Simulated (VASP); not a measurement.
# EuCd (Pm-3m) in VASP: single point with LDA+U

Aim: the single point of EuCd with LDA+U.

Everything below comes from runs of VASP 6.6.1. Logs are shortened: lines on timing, memory, paths and dates and some standing lists are left out, and cuts for length are marked.

## Step 1: The cell of the first run

The structure is cubic, space group Pm-3m (No. 221). The conventional cell has a = 3.917 Å, b = 3.917 Å, c = 3.917 Å, α = 90.00°, β = 90.00°, γ = 90.00°. Within 4.5 Å of Eu (site symmetry m-3m) lie 8 Cd at 3.39 Å and 6 Eu at 3.92 Å. Cd (site symmetry m-3m) has 8 Eu at 3.39 Å and 6 Cd at 3.92 Å within 4.5 Å.

## Step 2: Single point, LDA+U, collinear spin, ferromagnetic start

Contents of INCAR:

```
SYSTEM = EuCd
PREC = Accurate
ENCUT = 520
EDIFF = 1E-7
ISMEAR = -1
SIGMA = 0.1
LREAL = .False.
LASPH = .True.
NELM = 150
ALGO = Normal
ISIF = 2
LWAVE = .False.
LCHARG = .True.
ISPIN = 2
MAGMOM = 6.9 0
LORBIT = 11
LMAXMIX = 6
LDAU = .True.
LDAUTYPE = 2
LDAUL = 3 -1
LDAUU = 3.6 0
LDAUJ = 0 0
LDAUPRINT = 1
GGA = CA
LELF = .True.
LVHAR = .True.
NBANDS = 26
```

Contents of KPOINTS:

```
Automatic mesh
0
Gamma
  10 10 10
  0 0 0
```

Contents of POSCAR:

```
EuCd
1.0
    3.9168544100      0.0000000000      0.0000000000
    0.0000000000      3.9168544100      0.0000000000
    0.0000000000      0.0000000000      3.9168544100
Eu Cd
1 1
Direct
    0.5000000000      0.5000000000      0.5000000000
    0.0000000000      0.0000000000      0.0000000000
```

Potentials or basis: VASP PAW PBE potentials, release 64 (Eu, Cd).

Run with:

```console
cat potpaw_PBE.64/Eu/POTCAR potpaw_PBE.64/Cd/POTCAR > POTCAR
mpirun -np 1 vasp_std > vasp.out
```

OUTCAR:

```text
SYSTEM = EuCd
   PREC = Accurate
   ENCUT = 520
   EDIFF = 1E-7
   ISMEAR = -1
   LREAL = .False.
   LASPH = .True.
   NELM = 150
   ISIF = 2
   ISPIN = 2
   LORBIT = 11
   GGA = CA

 ion  position               nearest neighbor table
   1  0.500  0.500  0.500-   2 3.39   2 3.39   2 3.39   2 3.39   2 3.39   2 3.39   2 3.39   2 3.39

   2  0.000  0.000  0.000-   1 3.39   1 3.39   1 3.39   1 3.39   1 3.39   1 3.39   1 3.39   1 3.39

  LATTYP: Found a simple cubic cell.
 ALAT       =     3.9168544100

  Lattice vectors:

 A1 = (   3.9168544100,   0.0000000000,   0.0000000000)
 A2 = (   0.0000000000,   3.9168544100,   0.0000000000)
 A3 = (   0.0000000000,   0.0000000000,   3.9168544100)

Analysis of symmetry for initial positions (statically):
=====================================================================
 Subroutine PRICEL returns:
 Original cell was already a primitive cell.

 Routine SETGRP: Setting up the symmetry group for a
 simple cubic supercell.

 Subroutine GETGRP returns: Found 48 space group operations
 (whereof 48 operations were pure point group operations)
 out of a pool of 48 trial point group operations.

The static configuration has the point symmetry O_h .

Analysis of symmetry for dynamics (positions and initial velocities):
=====================================================================
 Subroutine PRICEL returns:
 Original cell was already a primitive cell.

 Routine SETGRP: Setting up the symmetry group for a
 simple cubic supercell.

 Subroutine GETGRP returns: Found 48 space group operations
 (whereof 48 operations were pure point group operations)
 out of a pool of 48 trial point group operations.

The dynamic configuration has the point symmetry O_h .

Analysis of structural, dynamic, and magnetic symmetry:
=====================================================================
 Subroutine PRICEL returns:
 Original cell was already a primitive cell.

 Routine SETGRP: Setting up the symmetry group for a
 simple cubic supercell.

 Subroutine GETGRP returns: Found 48 space group operations
 (whereof 48 operations were pure point group operations)
 out of a pool of 48 trial point group operations.

The overall configuration has the point symmetry O_h .

 Subroutine INISYM returns: Found 48 space group operations
 (whereof 48 operations are pure point group operations),
 and found     1 'primitive' translations

----------------------------------------------------------------------------------------

                                     Primitive cell

  volume of cell :      60.0914

  direct lattice vectors                    reciprocal lattice vectors
     3.916854410  0.000000000  0.000000000     0.255306911  0.000000000  0.000000000
     0.000000000  3.916854410  0.000000000     0.000000000  0.255306911  0.000000000
[... 116 lines left out ...]
   AEXX    =    0.0000 exact exchange contribution
   IVDW    =     0    specifies the selected vdW correction
   LEPSILON=     F    determine dielectric tensor
   LRPA    =     F    only Hartree local field effects (RPA)
 spin polarized calculation
  energy-cutoff  :      520.00
  volume of cell :       60.09
 maximum number of plane-waves:      1647
 NGX is ok and might be reduce to    30
   NGX = 15   NGY = 15   NGZ = 15

atom =   1  type =  1  l = 3

 onsite density matrix

spin component  1

  0.9672  0.0000  0.0025 -0.0000  0.0000  0.0000  0.0000
  0.0000  0.9612 -0.0000 -0.0000 -0.0000 -0.0000 -0.0000
  0.0025 -0.0000  0.9659  0.0000 -0.0000 -0.0000 -0.0000
 -0.0000 -0.0000  0.0000  0.9692  0.0000  0.0000 -0.0000
  0.0000 -0.0000 -0.0000  0.0000  0.9659  0.0000 -0.0025
  0.0000 -0.0000 -0.0000  0.0000  0.0000  0.9640  0.0000
  0.0000 -0.0000 -0.0000 -0.0000 -0.0025  0.0000  0.9672

spin component  2

  0.0005 -0.0000 -0.0001 -0.0000  0.0000 -0.0000  0.0000
 -0.0000  0.0008  0.0000  0.0000  0.0000 -0.0000 -0.0000
 -0.0001  0.0000  0.0005  0.0000  0.0000  0.0000  0.0000
 -0.0000  0.0000  0.0000  0.0004  0.0000 -0.0000  0.0000
  0.0000  0.0000  0.0000  0.0000  0.0005  0.0000  0.0001
 -0.0000 -0.0000  0.0000 -0.0000  0.0000  0.0006 -0.0000
  0.0000 -0.0000  0.0000  0.0000  0.0001 -0.0000  0.0005

 occupancies and eigenvectors

  o =  0.0004  v =  0.0000  0.0000  0.0000  0.0000  0.0000  0.0000  0.0000 -0.0007 -0.0000 -0.0005  1.0000 -0.0001  0.0000  0.0001      0.0000  0.0000  0.0000  0.0000  0.0000  0.0000  0.0000  0.0000  0.0000  0.0000  0.0000  0.0000  0.0000  0.0000
  o =  0.0004  v =  0.0000  0.0000  0.0000  0.0000  0.0000  0.0000  0.0000  0.7906  0.0000  0.6124  0.0009  0.0011 -0.0000 -0.0014      0.0000  0.0000  0.0000  0.0000  0.0000  0.0000  0.0000  0.0000  0.0000  0.0000  0.0000  0.0000  0.0000  0.0000
  o =  0.0004  v =  0.0000  0.0000  0.0000  0.0000  0.0000  0.0000  0.0000 -0.0014 -0.0000 -0.0011  0.0002  0.6124 -0.0000 -0.7906      0.0000  0.0000  0.0000  0.0000  0.0000  0.0000  0.0000  0.0000  0.0000  0.0000  0.0000  0.0000  0.0000  0.0000
  o =  0.0006  v =  0.0000  0.0000  0.0000  0.0000  0.0000  0.0000  0.0000 -0.6124 -0.0000  0.7906  0.0000 -0.0012 -0.0004 -0.0009      0.0000  0.0000  0.0000  0.0000  0.0000  0.0000  0.0000  0.0000  0.0000  0.0000  0.0000  0.0000  0.0000  0.0000
  o =  0.0006  v =  0.0000  0.0000  0.0000  0.0000  0.0000  0.0000  0.0000 -0.0009 -0.0000  0.0012  0.0000  0.7906  0.0002  0.6124      0.0000  0.0000  0.0000  0.0000  0.0000  0.0000  0.0000  0.0000  0.0000  0.0000  0.0000  0.0000  0.0000  0.0000
  o =  0.0006  v =  0.0000  0.0000  0.0000  0.0000  0.0000  0.0000  0.0000 -0.0002 -0.0000  0.0003 -0.0000 -0.0001  1.0000 -0.0001      0.0000  0.0000  0.0000  0.0000  0.0000  0.0000  0.0000  0.0000  0.0000  0.0000  0.0000  0.0000  0.0000  0.0000
  o =  0.0008  v =  0.0000  0.0000  0.0000  0.0000  0.0000  0.0000  0.0000 -0.0000  1.0000  0.0000  0.0000  0.0000  0.0000  0.0000      0.0000  0.0000  0.0000  0.0000  0.0000  0.0000  0.0000  0.0000  0.0000  0.0000  0.0000  0.0000  0.0000  0.0000
  o =  0.9612  v =  0.0000  1.0000 -0.0000  0.0000  0.0000  0.0000  0.0000  0.0000  0.0000  0.0000  0.0000  0.0000  0.0000  0.0000      0.0000  0.0000  0.0000  0.0000  0.0000  0.0000  0.0000  0.0000  0.0000  0.0000  0.0000  0.0000  0.0000  0.0000
  o =  0.9640  v =  0.0000 -0.0000 -0.0000 -0.0000  0.4360  0.8342  0.3377  0.0000  0.0000  0.0000  0.0000  0.0000  0.0000  0.0000      0.0000  0.0000  0.0000  0.0000  0.0000  0.0000  0.0000  0.0000  0.0000  0.0000  0.0000  0.0000  0.0000  0.0000
  o =  0.9640  v =  0.0000  0.0000  0.0000  0.0000 -0.6595  0.5515 -0.5108  0.0000  0.0000  0.0000  0.0000  0.0000  0.0000  0.0000      0.0000  0.0000  0.0000  0.0000  0.0000  0.0000  0.0000  0.0000  0.0000  0.0000  0.0000  0.0000  0.0000  0.0000
  o =  0.9640  v = -0.6124  0.0000  0.7906 -0.0000  0.0000  0.0000  0.0000  0.0000  0.0000  0.0000  0.0000  0.0000  0.0000  0.0000      0.0000  0.0000  0.0000  0.0000  0.0000  0.0000  0.0000  0.0000  0.0000  0.0000  0.0000  0.0000  0.0000  0.0000
  o =  0.9692  v =  0.0000  0.0000 -0.0000 -0.9811 -0.1185 -0.0000  0.1530  0.0000  0.0000  0.0000  0.0000  0.0000  0.0000  0.0000      0.0000  0.0000  0.0000  0.0000  0.0000  0.0000  0.0000  0.0000  0.0000  0.0000  0.0000  0.0000  0.0000  0.0000
  o =  0.9692  v = -0.7906 -0.0000 -0.6124  0.0000 -0.0000 -0.0000 -0.0000  0.0000  0.0000  0.0000  0.0000  0.0000  0.0000  0.0000      0.0000  0.0000  0.0000  0.0000  0.0000  0.0000  0.0000  0.0000  0.0000  0.0000  0.0000  0.0000  0.0000  0.0000
  o =  0.9692  v =  0.0000 -0.0000 -0.0000  0.1935 -0.6008  0.0000  0.7756  0.0000  0.0000  0.0000  0.0000  0.0000  0.0000  0.0000      0.0000  0.0000  0.0000  0.0000  0.0000  0.0000  0.0000  0.0000  0.0000  0.0000  0.0000  0.0000  0.0000  0.0000

 number of electron      29.0000007 magnetization       7.1150940

 Free energy of the ion-electron system (eV)
  ---------------------------------------------------
  ext. energy  EPLUGINS =         0.00000000
  ---------------------------------------------------
  free energy    TOTEN  =       -13.14323178 eV

  energy without entropy =      -13.09908802  energy(sigma->0) =      -13.12115990

 E-fermi :   2.0276     XC(G=0): -10.1516

 val. band max:        2.0130370407   @ k =   0.5000   0.4000   0.2000
 cond. band min:       2.0362245018   @ k =   0.4000   0.4000   0.2000
 fundamental gap:      0.0231874611
 Fermi energy:         2.0275625660

 spin component 1

 k-point     1 :       0.0000    0.0000    0.0000
  band No.  band energies     occupation
      1     -38.4613      1.00000
      2     -17.3981      1.00000
      3     -17.3981      1.00000
      4     -17.3981      1.00000
      5      -6.6052      1.00000
      6      -6.6052      1.00000
[... 1385 lines left out ...]
     25      10.6472      0.00000
     26      11.9662      0.00000

 [... further k-points ...]

------------------------ aborting loop because EDIFF is reached ----------------------------------------

  FORCE on cell =-STRESS in cart. coord.  units (eV):
  Direction    XX          YY          ZZ          XY          YZ          ZX
  --------------------------------------------------------------------------------------
  -------------------------------------------------------------------------------------
  Total       -1.0259971     -1.0259971     -1.0259971      0.0000000      0.0000000     -0.0000000
  in kB      -27.3554855    -27.3554855    -27.3554855      0.0000000      0.0000000     -0.0000000
  external PRESSURE =     -27.3554855 kB  Pullay stress =       0.0000000 kB

 VOLUME and BASIS-vectors are now :
 -----------------------------------------------------------------------------
  energy-cutoff  :      520.00
  volume of cell :       60.09
      direct lattice vectors                 reciprocal lattice vectors
     3.916854410  0.000000000  0.000000000     0.255306911  0.000000000  0.000000000
     0.000000000  3.916854410  0.000000000     0.000000000  0.255306911  0.000000000
     0.000000000  0.000000000  3.916854410     0.000000000  0.000000000  0.255306911

 POSITION                                       TOTAL-FORCE (eV/Angst)
 -----------------------------------------------------------------------------------
      1.95843      1.95843      1.95843         0.000000      0.000000      0.000000
      0.00000      0.00000      0.00000         0.000000      0.000000      0.000000
 -----------------------------------------------------------------------------------
    total drift:                                0.000000      0.000000      0.000000

  FREE ENERGIE OF THE ION-ELECTRON SYSTEM (eV)
  ---------------------------------------------------
  free  energy   TOTEN  =       -13.1432317761 eV

  energy  without entropy=      -13.0990880234  energy(sigma->0) =      -13.12115990

 total charge

# of ion       s       p       d       f       tot
--------------------------------------------------
    1        2.055   5.686   0.276   6.757  14.774
    2        0.635   0.272   9.448   0.000  10.355
--------------------------------------------------
tot          2.690   5.957   9.723   6.757  25.128

 magnetization (x)

# of ion       s       p       d       f       tot
--------------------------------------------------
    1       -0.004  -0.084   0.059   6.750   6.721
    2       -0.013   0.017   0.001   0.000   0.005
--------------------------------------------------
tot         -0.016  -0.067   0.059   6.750   6.726
```

It took 3.1 min on 1 thread of Intel Xeon Platinum 8375C at 2.90GHz (Ice Lake), shared host; peak memory 0.28 GiB.

Results:

| Quantity | Value |
| --- | --- |
| Free energy | -13.1432 eV |
| Pressure | -2.7 GPa |
| Net moment | 7.12 μB per cell |
| Site moments | Eu +6.72; Cd +0.01 μB |
| Valence electrons inside the program's atomic spheres | Eu 14.77; Cd 10.36 |

Eigenvalues of the final occupation matrices:
```
    site  spin  trace                         eigenvalues
site 1 f     1   6.76  0.96 0.96 0.96 0.96 0.97 0.97 0.97
site 1 f     2   0.00  0.00 0.00 0.00 0.00 0.00 0.00 0.00
```

Caveat: the PAW data sets were made with another functional, which shifts forces and pressure a little; spin-orbit coupling is left out, which moves the levels of the heavy elements. The state reached can hang on the start; a lower one may exist.
